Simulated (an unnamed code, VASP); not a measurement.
# AlN in two plane-wave programs, part 2 of 2

Aim: how closely do two programs agree when they are given the same cell, functional and k mesh? The structure shown is the start of the unnamed-code relaxation below; VASP solves that cell, so the two are compared at the walk's first step.

VASP 6.6.1 and the unnamed code.

So far. Step 4 (Differences): The forces differ by 0.7 meV/Å r.m.s., which is 0.8 % of the r.m.s. force of 0.085 eV/Å (both taken over all components).

**6. VASP: single point, PBE, start cell, pair 2 (continued)**

Level of this step: PBE; plane waves and PAW (N, Al) (VASP).

Numbers of over 12 decimals in the logs are rounded to 6 here.

OUTCAR, selected parts (step 6):

```text
  Total        0.9683165      0.9683165      0.9683165     -0.4282227     -0.4282227     -0.4282227
  in kB       75.4608121     75.4608121     75.4608121    -33.3713497    -33.3713497    -33.3713497
  external PRESSURE =      75.4608121 kB  Pullay stress =       0.0000000 kB

 POSITION                                       TOTAL-FORCE (eV/Angst)
 -----------------------------------------------------------------------------------
      1.10173      1.10173      1.10173        -0.066690     -0.066690     -0.066690
      0.00273      0.00273      0.00273         0.066690      0.066690      0.066690
 -----------------------------------------------------------------------------------
    total drift:                                0.000023      0.000023      0.000023

  FREE ENERGIE OF THE ION-ELECTRON SYSTEM (eV)
  ---------------------------------------------------
  free  energy   TOTEN  =       -14.8203741418 eV

  energy  without entropy=      -14.8203741418  energy(sigma->0) =      -14.82037414

[... 1 part as in an earlier step ...]

[... 2 further parts left out ...]
[key lines of the parts left out:]
E-fermi :   7.7860
```

The run ends at a pressure of 7.55 GPa, with forces up to 0.12 eV/Å.

**7. Comparison**

Forces (eV/Å; atoms numbered as in POSCAR):

```
atom         unnamed x, y, z            VASP x, y, z
  N1  -0.066, -0.066, -0.066  -0.067, -0.067, -0.067
 Al2     0.066, 0.066, 0.066     0.067, 0.067, 0.067
```

The forces differ by 0.3 meV/Å r.m.s., which is 0.5 % of the r.m.s. force of 0.067 eV/Å (both taken over all components).

**8. The unnamed code: relaxation, PBE**

The two programs are compared at the cell with which this relaxation starts, whose forces are those of its first step. The cell compared in this pair holds 20.21 Å³, against 20.56 Å³ for the pair before.

The structure compared here is the start of the unnamed-code relaxation; VASP solves that cell, so the two are compared at the walk's first step.

input.yaml

```yaml
crystal:
  lattice:
    - [0.0543346512, 2.1895551296, 2.1895551296]
    - [2.1895551296, 0.0543346512, 2.1895551296]
    - [2.1895551296, 2.1895551296, 0.0543346512]
  atoms:
    - { symbol: "N", position: [0.2487205818, 0.2487205818, 0.2487205818] }
    - { symbol: Al, position: [0.0012794182, 0.0012794182, 0.0012794182] }
  conventional_axes: [[-1, 1, 0], [0, -1, 1], [1, 1, 1]]
kpoints:
  mp_grid: { grid: [12, 12, 12] }
hamiltonian:
  xc: pbe
  pseudopotentials: { kind: paw, paw: { folder: soft_1 } }
scf:
  occupations: { method: fixed }
output:
  forces: true
  stress: true
  eigenvalues: true
relax:
  adjacent_minimum: "off"
  f_tol: 0.001
  max_steps: 60
  cell: { stress_tol: 0.01, fix: [a, b, gamma] }
```

Launch:

```bash
$ dft run input.yaml --threads 4 --pin off --max-ram 10240MiB --backend cpu --events-out ev --progress --plain --runs-dir out
```

What it wrote:

```text
[...]
Crystal: 2 atoms, lattice volume = 20.213 Å³
Basis set: ecut = 420 eV, 387 PW (Γ), exchange–correlation on 48×48×48 points (8 copies of the dense FFT grid, shifted against one another)
Bands: 8, of which v1, the nominal top of the filled ones, is band 4 counted from 1 (3 counted from 0)
Symmetry: 6 space group operations
[...]
k-points: 189 of 1728 (time reversal used)
[...]
--- Band table (eV; the first three rows and the last of 189) ---
[...]
--- Relaxed structure (5 steps of the walk, 5 accepted, 2 SCFs on fresh bases) ---
[...]
cell:  # Å, volume = 20.2849 Å³
    - [0.059603, 2.194824, 2.194824]
    - [2.194824, 0.059603, 2.194824]
    - [2.194824, 2.194824, 0.059603]
  atoms:
    - { symbol: N, position: [0.248020, 0.248020, 0.248020] }
    - { symbol: Al, position: [0.00198013, 0.00198013, 0.00198013] }
[key lines of the parts left out:]
SCF converged after 5 iterations
Free energy (F): -924.155607 eV
Fermi energy:    7.386544 eV
P = ⅓ Tr σ = 10.7305 GPa (107.305 kbar)
```

It took 5.6 s on 4 threads of Arm Neoverse V2, shared host; peak memory 0.36 GiB.

**9. VASP: single point, PBE, start cell, pair 3**

The same cell, functional and mesh now go to VASP, with its own data sets.

INCAR

```
SYSTEM = AlN
PREC = Accurate
ENCUT = 520
EDIFF = 1E-06
NELM = 120
ISMEAR = 0
SIGMA = 0.01
LREAL = .FALSE.
ALGO = Normal
GGA = PE
NBANDS = 10
LORBIT = 11
LWAVE = .FALSE.
LCHARG = .FALSE.
ISIF = 2
LASPH = .TRUE.
GGA_COMPAT = .FALSE.
EFERMI = MIDGAP
KPAR = 2
```

POSCAR

```
AlN
1.0
    0.0543350000      2.1895550000      2.1895550000
    2.1895550000      0.0543350000      2.1895550000
    2.1895550000      2.1895550000      0.0543350000
N Al
1 1
Direct
    0.2487205773      0.2487205773      0.2487205773
    0.0012793663      0.0012793663      0.0012793663
```

KPOINTS

```
Automatic mesh
0
Gamma
12 12 12
0 0 0
```

Potentials, in the order of the species: N and Al (PBE family, release 64).

Launch:

```bash
$ mpirun -np 2 vasp_std
```

What it wrote:

```text
[... set-up lines as in an earlier step ...]
 entering main loop
       N       E                     dE             d eps       ncg     rms          rms(c)
DAV:   1     0.107299001427E+02    0.10730E+02   -0.40103E+03  3900   0.670E+02
DAV:   2    -0.163550924251E+02   -0.27085E+02   -0.25849E+02  4530   0.141E+02
DAV:   3    -0.172271427411E+02   -0.87205E+00   -0.87106E+00  4464   0.253E+01
DAV:   4    -0.172313333967E+02   -0.41907E-02   -0.41905E-02  4318   0.188E+00
[...]
DAV:  10    -0.147857830685E+02   -0.62459E-04   -0.32225E-04  4132   0.126E-01    0.186E-02
DAV:  11    -0.147857925055E+02   -0.94370E-05   -0.11196E-05  4294   0.273E-02    0.708E-03
DAV:  12    -0.147857927629E+02   -0.25736E-06   -0.65412E-07  2320   0.687E-03
   1 F= -.14785793E+02 E0= -.14785793E+02  d E =0.000000E+00
```

Parts of OUTCAR (step 9):

```text
  Total        1.4501649      1.4501649      1.4501649     -0.6683855     -0.6683855     -0.6683855
  in kB      114.9479899    114.9479899    114.9479899    -52.9798871    -52.9798871    -52.9798871
  external PRESSURE =     114.9479899 kB  Pullay stress =       0.0000000 kB

 POSITION                                       TOTAL-FORCE (eV/Angst)
 -----------------------------------------------------------------------------------
      1.10269      1.10269      1.10269        -0.075542     -0.075542     -0.075542
      0.00567      0.00567      0.00567         0.075542      0.075542      0.075542
 -----------------------------------------------------------------------------------
    total drift:                               -0.000114     -0.000114     -0.000114

  FREE ENERGIE OF THE ION-ELECTRON SYSTEM (eV)
  ---------------------------------------------------
  free  energy   TOTEN  =       -14.7857927629 eV

  energy  without entropy=      -14.7857927629  energy(sigma->0) =      -14.78579276

[... 1 part as in an earlier step ...]

[... 2 further parts left out ...]
[key lines of the parts left out:]
E-fermi :   7.9731
```

The run ends at a pressure of 11.49 GPa, with forces up to 0.13 eV/Å.

**10. Comparison**

Forces (eV/Å; atoms numbered as in POSCAR):

```
atom         unnamed x, y, z            VASP x, y, z
  N1  -0.075, -0.075, -0.075  -0.076, -0.076, -0.076
 Al2     0.075, 0.075, 0.075     0.076, 0.076, 0.076
```

The forces differ by 0.4 meV/Å r.m.s., which is 0.6 % of the r.m.s. force of 0.076 eV/Å (both taken over all components).

**11. Outcome**

```
r.m.s. force difference (single point, PBE, start cell, pair 1) : 0.72 meV/Å
r.m.s. force difference (single point, PBE, start cell, pair 2) : 0.35 meV/Å
r.m.s. force difference (single point, PBE, start cell, pair 3) : 0.44 meV/Å
```

**Reading.** The r.m.s. force difference is 0.72 meV/Å (single point, PBE, start cell, pair 1), within the 12 meV/Å picked in this series as the mark of a large difference. 13 further pairs of this series are not shown here. How closely two codes agree says nothing of how well the functional describes the real material.

[Lines on the potential files, build, host, timing and source positions are cut from VASP's logs without a mark.]

[Logs are printed without paths, hosts, clocks, repeated set-up lines and the standing remarks that a program may print on its own settings, such as how far it seeks lower states.]

[Hosts, paths, dates, database ids (printed as entryN), source tags and the programs' standing remarks are cut or masked in the printed files.]

[VASP runs that did not converge can be left out without a line of their own.]
